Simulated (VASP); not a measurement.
## AlCr2: how cutoff and mesh change the relaxed cell

How far does the relaxed cell of AlCr2 depend on cutoff and k mesh? The starting structure is a computed structure from the Materials Project. The first relaxation on each setting starts from this cell expanded by 3 % in volume.

Method: Kohn-Sham DFT with plane waves and PAW; PBEsol, in VASP 6.6.1.

## Step 1: Starting point

Symmetry: I4/mmm, No. 139, tetragonal system. The conventional cell has a = 2.931 Å, b = 2.931 Å, c = 8.626 Å, α = 90.00°, β = 90.00°, γ = 90.00°. Nearest to Cr lie 4 Cr at 2.36 Å and 5 Al at 2.61 to 2.72 Å. Nearest to Al lie 10 Cr at 2.61 to 2.72 Å. Farther neighbours are not listed.

Coordinates:

```xyz
3
Lattice="-1.4654 1.4654 4.3128 1.4654 -1.4654 4.3128 1.4654 1.4654 -4.3128" Properties=species:S:1:pos:R:3 pbc="T T T"
Cr    0.0000    0.0000    5.9043
Cr    0.0000    0.0000    2.7213
Al    0.0000    0.0000    0.0000
```

## Step 2: Reference relaxation

This run starts from the cell of an earlier relaxation, which isn't shown; the restart sets up the plane waves anew.

INCAR

```
SYSTEM = AlCr2
PREC = Accurate
ENCUT = 450
EDIFF = 1E-06
NELM = 100
ISMEAR = 1
SIGMA = 0.15
LREAL = .FALSE.
ALGO = Normal
GGA = PS
NBANDS = 21
ISPIN = 2
MAGMOM = 3 -3 0
LASPH = .TRUE.
LMAXMIX = 4
LORBIT = 11
LWAVE = .FALSE.
LCHARG = .FALSE.
KPAR = 4
IBRION = 2
NSW = 50
ISIF = 3
EDIFFG = -0.006
```

POSCAR

```
AlCr2
1.0
   -1.4600004604      1.4600004604      4.2848886579
    1.4600004604     -1.4600004604      4.2848886579
    1.4600004604      1.4600004604     -4.2848886579
Cr Al
2 1
Direct
    0.6848082579      0.6848082579      0.0000000000
    0.3151917421      0.3151917421      0.0000000000
    0.0000000000      0.0000000000      0.0000000000
```

KPOINTS

```
Automatic mesh
0
Gamma
16 16 16
0 0 0
```

PAW data sets: Cr_pv and Al (PBE family, release 64).

The run is started by

```console
> mpirun -np 4 vasp_std
```

The log of the run:

```text
[banner, memory and clock lines left out]
running    4 mpi-ranks, on    1 nodes
 distrk:  each k-point on    1 cores,    4 groups
 distr:  one band on    1 cores,    1 groups

 POSCAR found type information on POSCAR CrAl
 POSCAR found :  2 types and       3 ions
|                                                                             |
|               ----> ADVICE to this user running VASP <----                  |
|                                                                             |
|     You enforced a specific xc type in the INCAR file but a different       |
|     [... a line on the potential file left out ...]
|     I HOPE YOU KNOW WHAT YOU ARE DOING!                                     |
|                                                                             |

 LDA part: xc-table for (Slater+PW92), standard interpolation
 POSCAR, INCAR and KPOINTS ok, starting setup
 FFT: planning ... GRIDC
 FFT: planning ... GRID_SOFT
 FFT: planning ... GRID
 WAVECAR not read
 entering main loop
       N       E                     dE             d eps       ncg     rms          rms(c)
DAV:   1     0.250420839943E+03    0.25042E+03   -0.13789E+04 29828   0.126E+03
DAV:   2    -0.182578544772E+02   -0.26868E+03   -0.26071E+03 29656   0.403E+02
DAV:   3    -0.269868712133E+02   -0.87290E+01   -0.85853E+01 33411   0.867E+01
DAV:   4    -0.271278051888E+02   -0.14093E+00   -0.14083E+00 34239   0.104E+01
DAV:   5    -0.271327607936E+02   -0.49556E-02   -0.49545E-02 38883   0.187E+00    0.238E+01
DAV:   6    -0.251933620272E+02    0.19394E+01   -0.22964E+01 31357   0.501E+01    0.908E+00
DAV:   7    -0.249483472194E+02    0.24501E+00   -0.25786E+00 31571   0.167E+01    0.346E+00
DAV:   8    -0.249188023542E+02    0.29545E-01   -0.26599E-01 32897   0.421E+00    0.157E+00
DAV:   9    -0.249208854588E+02   -0.20831E-02   -0.98542E-02 36115   0.241E+00    0.819E-01
DAV:  10    -0.249259131973E+02   -0.50277E-02   -0.45712E-02 36762   0.154E+00    0.461E-01
DAV:  11    -0.249305324872E+02   -0.46193E-02   -0.42714E-02 40086   0.140E+00    0.284E-01
DAV:  12    -0.249323330488E+02   -0.18006E-02   -0.12822E-02 40995   0.810E-01    0.193E-01
DAV:  13    -0.249336646702E+02   -0.13316E-02   -0.17693E-02 39747   0.947E-01    0.144E-01
DAV:  14    -0.249342589136E+02   -0.59424E-03   -0.10172E-02 39289   0.773E-01    0.707E-02
DAV:  15    -0.249344641290E+02   -0.20522E-03   -0.32931E-03 45186   0.423E-01    0.403E-02
DAV:  16    -0.249345299015E+02   -0.65772E-04   -0.14698E-03 44140   0.271E-01    0.158E-02
DAV:  17    -0.249345443954E+02   -0.14494E-04   -0.41985E-04 41362   0.144E-01    0.436E-03
DAV:  18    -0.249345467128E+02   -0.23175E-05   -0.20022E-05 33189   0.521E-02    0.432E-03
DAV:  19    -0.249345467835E+02   -0.70717E-07   -0.20262E-07 21769   0.536E-03
   1 F= -.24934547E+02 E0= -.24933609E+02  d E =-.249345E+02  mag=    -0.0000
[... from here on, the cycles between the ionic steps are left out ...]
   2 F= -.24934545E+02 E0= -.24933610E+02  d E =0.194774E-05  mag=     0.0000
   3 F= -.24934565E+02 E0= -.24933628E+02  d E =-.184475E-04  mag=    -0.0000
   4 F= -.24934565E+02 E0= -.24933628E+02  d E =-.177565E-04  mag=     0.0000
   5 F= -.24934565E+02 E0= -.24933629E+02  d E =-.183105E-04  mag=     0.0000
   6 F= -.24934565E+02 E0= -.24933628E+02  d E =-.186707E-04  mag=     0.0000
   7 F= -.24934565E+02 E0= -.24933629E+02  d E =-.184625E-04  mag=     0.0000
   8 F= -.24934548E+02 E0= -.24933609E+02  d E =0.174027E-04  mag=     0.0000
 trial-energy change:    0.000017  1 .order    0.000013   -0.000023    0.000049
 step:   0.2270(harm=  0.2957)  dis= 0.00006  next Energy=   -24.934568 (dE=-0.285E-05)
 bond charge predicted
       N       E                     dE             d eps       ncg     rms          rms(c)
DAV:   1    -0.249347913188E+02   -0.24341E-03   -0.42013E-03 30363   0.978E-01    0.135E-01
DAV:   2    -0.249346287417E+02    0.16258E-03   -0.17628E-03 31514   0.453E-01    0.531E-02
DAV:   3    -0.249345703583E+02    0.58383E-04   -0.21402E-04 31378   0.163E-01    0.154E-02
DAV:   4    -0.249345662370E+02    0.41213E-05   -0.12156E-05 32191   0.280E-02    0.448E-03
DAV:   5    -0.249345660438E+02    0.19320E-06   -0.49097E-07 18913   0.602E-03
   9 F= -.24934566E+02 E0= -.24933629E+02  d E =-.797701E-06  mag=     0.0000
 curvature:  -0.15 expect dE=-0.169E-06 dE for cont linesearch -0.541E-08
 trial: gam= 0.00705 g(F)=  0.879E-06 g(S)=  0.281E-06 ort = 0.978E-06 (trialstep = 0.772E+00)
 search vector abs. value=  0.118E-05
 reached required accuracy - stopping structural energy minimisation
```

Elapsed: 4.7 min, on 4 MPI ranks of Intel Xeon 6975P-C (Granite Rapids), shared host; peak memory 2 GiB.

Lines that name or quote the potential files are left out of all logs, and their timing lines are given in words.

OUTCAR, selected parts (step 2):

```text
ion  position               nearest neighbor table
   1  0.685  0.685  0.000-   2 2.35   2 2.35   2 2.35   2 2.35   3 2.60   3 2.60   3 2.60   3 2.60
                             3 2.70   2 3.17
   2  0.315  0.315  0.000-   1 2.35   1 2.35   1 2.35   1 2.35   3 2.60   3 2.60   3 2.60   3 2.60
                             3 2.70   1 3.17
   3  0.000  0.000  0.000-   1 2.60   1 2.60   1 2.60   2 2.60   1 2.60   2 2.60   2 2.60   2 2.60
                             1 2.70   2 2.70

  LATTYP: Found a body centered tetragonal cell.
 ALAT       =     2.9200009208
 C/A-ratio  =     2.9348543197

 Subroutine GETGRP returns: Found 16 space group operations
 (whereof 16 operations were pure point group operations)

The static configuration has the point symmetry D_4h.

 Found    349 irreducible k-points:

   k-points           NKPTS =    349   k-points in BZ     NKDIM =    349   number of bands    NBANDS=     21

   dimension x,y,z NGX =    36 NGY =   36 NGZ =   36
   dimension x,y,z NGXF=    72 NGYF=   72 NGZF=   72

   ENCUT  =  450.0 eV  33.07 Ry    5.75 a.u.   8.23  8.23  8.23*2*pi/ulx,y,z

   NELECT =      27.0000    total number of electrons

 k-points in reciprocal lattice and weights: Automatic mesh
   0.00000000  0.00000000  0.00000000       0.000
   0.06250000  0.00000000  0.00000000       0.002
   0.12500000  0.00000000  0.00000000       0.002
   0.18750000  0.00000000  0.00000000       0.002
   0.25000000  0.00000000  0.00000000       0.002
   0.31250000  0.00000000  0.00000000       0.002
   0.37500000  0.00000000  0.00000000       0.002
   0.43750000 -0.00000000  0.00000000       0.002
   0.50000000  0.00000000  0.00000000       0.001
[...]
-0.43750000 -0.43750000  0.43750000       0.000
   0.50000000  0.50000000  0.50000000       0.000

 average (electrostatic) potential at core
       1 -65.8674       2 -65.8674       3 -68.8613

 E-fermi :  10.2322

 spin component 1
 k-point     1 :       0.0000    0.0000    0.0000
  band No.  band energies     occupation
    ...
      9       6.7995      1.00000
     10       7.9557      1.00000
     11       9.5226      1.00000
     12      10.2087      0.63077
     13      10.2087      0.63077
     14      10.3998     -0.03343
     15      10.3998     -0.03343
     16      10.5194     -0.01042
     17      12.5874     -0.00000
     18      12.7332     -0.00000
    ...

 k-point     2 :       0.0625    0.0000    0.0000
  band No.  band energies     occupation
    ...
      9       6.8359      1.00000
     10       7.9583      1.00000
     11       9.3914      1.00000
     12      10.0003      1.02557
     13      10.1626      0.84956
     14      10.2338      0.49073
     15      10.5606     -0.00413
     16      10.8865     -0.00000
     17      12.5772     -0.00000
     18      12.7049     -0.00000
    ...

 k-point     3 :       0.1250    0.0000    0.0000
  band No.  band energies     occupation
    ...
      9       6.9499      1.00000
     10       7.9441      1.00000
     11       9.1421      1.00000
     12       9.5789      1.00000
     13      10.0375      1.03472
     14      10.2934      0.18441
     15      10.8835     -0.00000
     16      11.2333     -0.00000
     17      12.5351     -0.00000
     18      12.6344     -0.00000
    ...

 k-point     4 :       0.1875    0.0000    0.0000
  band No.  band energies     occupation
    ...
      9       7.1221      1.00000
     10       7.8652      1.00000
     11       8.9014      1.00000
     12       9.2434      1.00000
     13       9.8416      1.00072
     14      10.3907     -0.03007
     15      11.2335     -0.00000
     16      11.4841     -0.00000
     17      12.4404     -0.00000
     18      12.5545     -0.00000
    ...

 k-point     5 :       0.2500    0.0000    0.0000
  band No.  band energies     occupation
    ...
      9       7.2052      1.00000
     10       7.7761      1.00000
     11       8.7105      1.00000
     12       9.0329      1.00000
     13       9.5940      1.00000
     14      10.5206     -0.01018
     15      11.5564     -0.00000
     16      11.6492     -0.00000
     17      12.2884     -0.00000
     18      12.4927     -0.00000
    ...

 k-point     6 :       0.3125    0.0000    0.0000
  band No.  band energies     occupation
    ...
      9       6.9781      1.00000
     10       7.8480      1.00000
     11       8.5860      1.00000
     12       8.9360      1.00000
     13       9.3239      1.00000
     14      10.6747     -0.00012
     15      11.7515     -0.00000
     16      11.8220     -0.00000
     17      12.0993     -0.00000
     18      12.4599     -0.00000
    ...

  Total        0.0009433      0.0009433     -0.0039620      0.0000000      0.0000000      0.0000000
  in kB        0.0413964      0.0413964     -0.1738764      0.0000000      0.0000000      0.0000000
  external PRESSURE =      -0.0303612 kB  Pullay stress =       0.0000000 kB

  energy-cutoff  :      450.00
  volume of cell :       36.51
      direct lattice vectors                 reciprocal lattice vectors
    -1.459636109  1.459636109  4.283806163     0.000000000  0.342551131  0.116718633
     1.459636109 -1.459636109  4.283806163     0.342551131  0.000000000  0.116718633
     1.459636109  1.459636109 -4.283806163     0.342551131  0.342551131  0.000000000

 POSITION                                       TOTAL-FORCE (eV/Angst)
 -----------------------------------------------------------------------------------
      0.00000      0.00000      5.86698         0.000000      0.000000     -0.003019
      0.00000      0.00000      2.70064        -0.000000     -0.000000      0.003019
      0.00000      0.00000      0.00000        -0.000000     -0.000000     -0.000000
 -----------------------------------------------------------------------------------
    total drift:                                0.000000     -0.000000      0.000000

  FREE ENERGIE OF THE ION-ELECTRON SYSTEM (eV)
  ---------------------------------------------------
  free  energy   TOTEN  =       -24.9345660438 eV

  energy  without entropy=      -24.9317543794  energy(sigma->0) =      -24.93362882

 reached required accuracy - stopping structural energy minimisation

 total charge
# of ion       s       p       d       tot
------------------------------------------
    1        0.402   6.378   4.346  11.126
    2        0.402   6.378   4.346  11.126
    3        0.408   0.441   0.000   0.849
--------------------------------------------------
tot          1.212  13.197   8.691  23.100

 magnetization (x)
# of ion       s       p       d       tot
------------------------------------------
    1        0.000   0.000   0.000   0.000
    2       -0.000  -0.000  -0.000  -0.000
    3        0.000   0.000   0.000   0.000
--------------------------------------------------
tot          0.000   0.000   0.000   0.000

[... 1 further part left out ...]
```

CONTCAR:

```
AlCr2
   1.00000000000000
    -1.4596361094663031    1.4596361094663031    4.2838061626034989
     1.4596361094663031   -1.4596361094663031    4.2838061626034989
     1.4596361094663031    1.4596361094663031   -4.2838061626034989
  Cr              Al
     2     1
Direct
     0.6847854555264313    0.6847854555264313    0.0000000000000000
     0.3152145444735689    0.3152145444735689    0.0000000000000000
     0.0000000000000000    0.0000000000000000    0.0000000000000000
```

Logs of long relaxations may skip ionic steps without a mark.

The moments of the start collapse, so the state is non-magnetic; other starts or orders were not tried. The PAW data sets were made with PBE, which is usual practice but a small mismatch for other functionals. The run keeps the 16 symmetry operations of its start, so it cannot find a distortion of lower symmetry.

The reference relaxation ends at 12.169 Å³ an atom.

## Step 3: Relaxation with a cutoff of 270 eV

Against step 2 the input has ENCUT = 270. This run starts from the cell of an earlier relaxation, which isn't shown; the restart sets up the plane waves anew.

Edit INCAR of step 2 so:

```diff
@@ -2,3 +2,3 @@
 PREC = Accurate
-ENCUT = 450
+ENCUT = 270
 EDIFF = 1E-06
```

POSCAR

```
AlCr2
1.0
   -1.4531356707      1.4531356707      4.2627283978
    1.4531356707     -1.4531356707      4.2627283978
    1.4531356707      1.4531356707     -4.2627283978
Cr Al
2 1
Direct
    0.6845088190      0.6845088190      0.0000000000
    0.3154911810      0.3154911810      0.0000000000
    0.0000000000      0.0000000000      0.0000000000
```

KPOINTS is that of step 2.

The run is started by

```console
> mpirun -np 4 vasp_std
```

The log of the run:

```text
[banner, memory and clock lines left out]
running    4 mpi-ranks, on    1 nodes
[...]
[... a notice as in an earlier step ...]

 LDA part: xc-table for (Slater+PW92), standard interpolation
 POSCAR, INCAR and KPOINTS ok, starting setup
[...]
entering main loop
       N       E                     dE             d eps       ncg     rms          rms(c)
DAV:   1     0.176697909051E+03    0.17670E+03   -0.10981E+04 33176   0.897E+02
DAV:   2    -0.211003076178E+02   -0.19780E+03   -0.19117E+03 30256   0.323E+02
DAV:   3    -0.269678246265E+02   -0.58675E+01   -0.57832E+01 33529   0.666E+01
DAV:   4    -0.270558644877E+02   -0.88040E-01   -0.87997E-01 36999   0.715E+00
[...]
DAV:  17    -0.248927082209E+02   -0.80865E-05   -0.19940E-04 39742   0.996E-02    0.447E-03
DAV:  18    -0.248927098186E+02   -0.15977E-05   -0.89272E-06 33714   0.318E-02    0.280E-03
DAV:  19    -0.248927098755E+02   -0.56886E-07   -0.12587E-07 20938   0.450E-03
   1 F= -.24892710E+02 E0= -.24891791E+02  d E =-.248927E+02  mag=    -0.0000
[... from here on, the cycles between the ionic steps are left out ...]
   2 F= -.24878135E+02 E0= -.24877280E+02  d E =0.145751E-01  mag=     0.0000
   3 F= -.24896707E+02 E0= -.24895807E+02  d E =-.399720E-02  mag=     0.0000
   4 F= -.24896707E+02 E0= -.24895807E+02  d E =-.399730E-02  mag=     0.0000
   5 F= -.24896843E+02 E0= -.24895933E+02  d E =-.136053E-03  mag=     0.0000
   6 F= -.24896848E+02 E0= -.24895940E+02  d E =-.141237E-03  mag=    -0.0000
   7 F= -.24896853E+02 E0= -.24895941E+02  d E =-.488432E-05  mag=    -0.0000
   8 F= -.24896856E+02 E0= -.24895945E+02  d E =-.720391E-05  mag=    -0.0000
   9 F= -.24896861E+02 E0= -.24895947E+02  d E =-.494956E-05  mag=    -0.0000
 trial-energy change:   -0.000005  1 .order   -0.000004   -0.000011    0.000003
 step:   0.6112(harm=  0.6112)  dis= 0.00006  next Energy=   -24.896860 (dE=-0.440E-05)
 reached required accuracy - stopping structural energy minimisation
```

Run time: 3.8 min. Hardware: 4 MPI ranks; peak memory 1.2 GiB.

From OUTCAR (step 3):

```text
  Total       -0.0017246     -0.0017246      0.0044714      0.0000000      0.0000000      0.0000000
  in kB       -0.0776238     -0.0776238      0.2012586      0.0000000      0.0000000      0.0000000
  external PRESSURE =       0.0153370 kB  Pullay stress =       0.0000000 kB

 POSITION                                       TOTAL-FORCE (eV/Angst)
 -----------------------------------------------------------------------------------
      0.00000      0.00000      5.80621         0.000000      0.000000     -0.004946
      0.00000      0.00000      2.67918         0.000000      0.000000      0.004946
      0.00000      0.00000      8.48539        -0.000000     -0.000000      0.000000
 -----------------------------------------------------------------------------------
    total drift:                               -0.000000      0.000000     -0.000000

  FREE ENERGIE OF THE ION-ELECTRON SYSTEM (eV)
  ---------------------------------------------------
  free  energy   TOTEN  =       -24.8968605698 eV

  energy  without entropy=      -24.8941197663  energy(sigma->0) =      -24.89594697

 magnetization (x)
# of ion       s       p       d       tot
------------------------------------------
    1        0.000  -0.000   0.000   0.000
    2       -0.000   0.000  -0.000  -0.000
    3        0.000   0.000   0.000   0.000
--------------------------------------------------
tot          0.000   0.000   0.000   0.000

[... 2 parts as in an earlier step ...]

[... 2 further parts left out ...]
[key lines of the parts left out:]
E-fermi :  10.5450
```

With a cutoff of 270 eV the cell ends at 11.865 Å³ an atom, -2.50 % from the reference, and since the restart alone still moved it by -1.1 % it may not have settled.

(Part 1 of 2 ends here.)

[Lines on the potential files, build, host, timing and source positions are cut from VASP's logs without a mark.]

[Logs are printed without paths, hosts, clocks, repeated set-up lines and the standing remarks that a program may print on its own settings, such as how far it seeks lower states.]

[Hosts, paths, dates, database ids (printed as entryN), source tags and the programs' standing remarks are cut or masked in the printed files.]
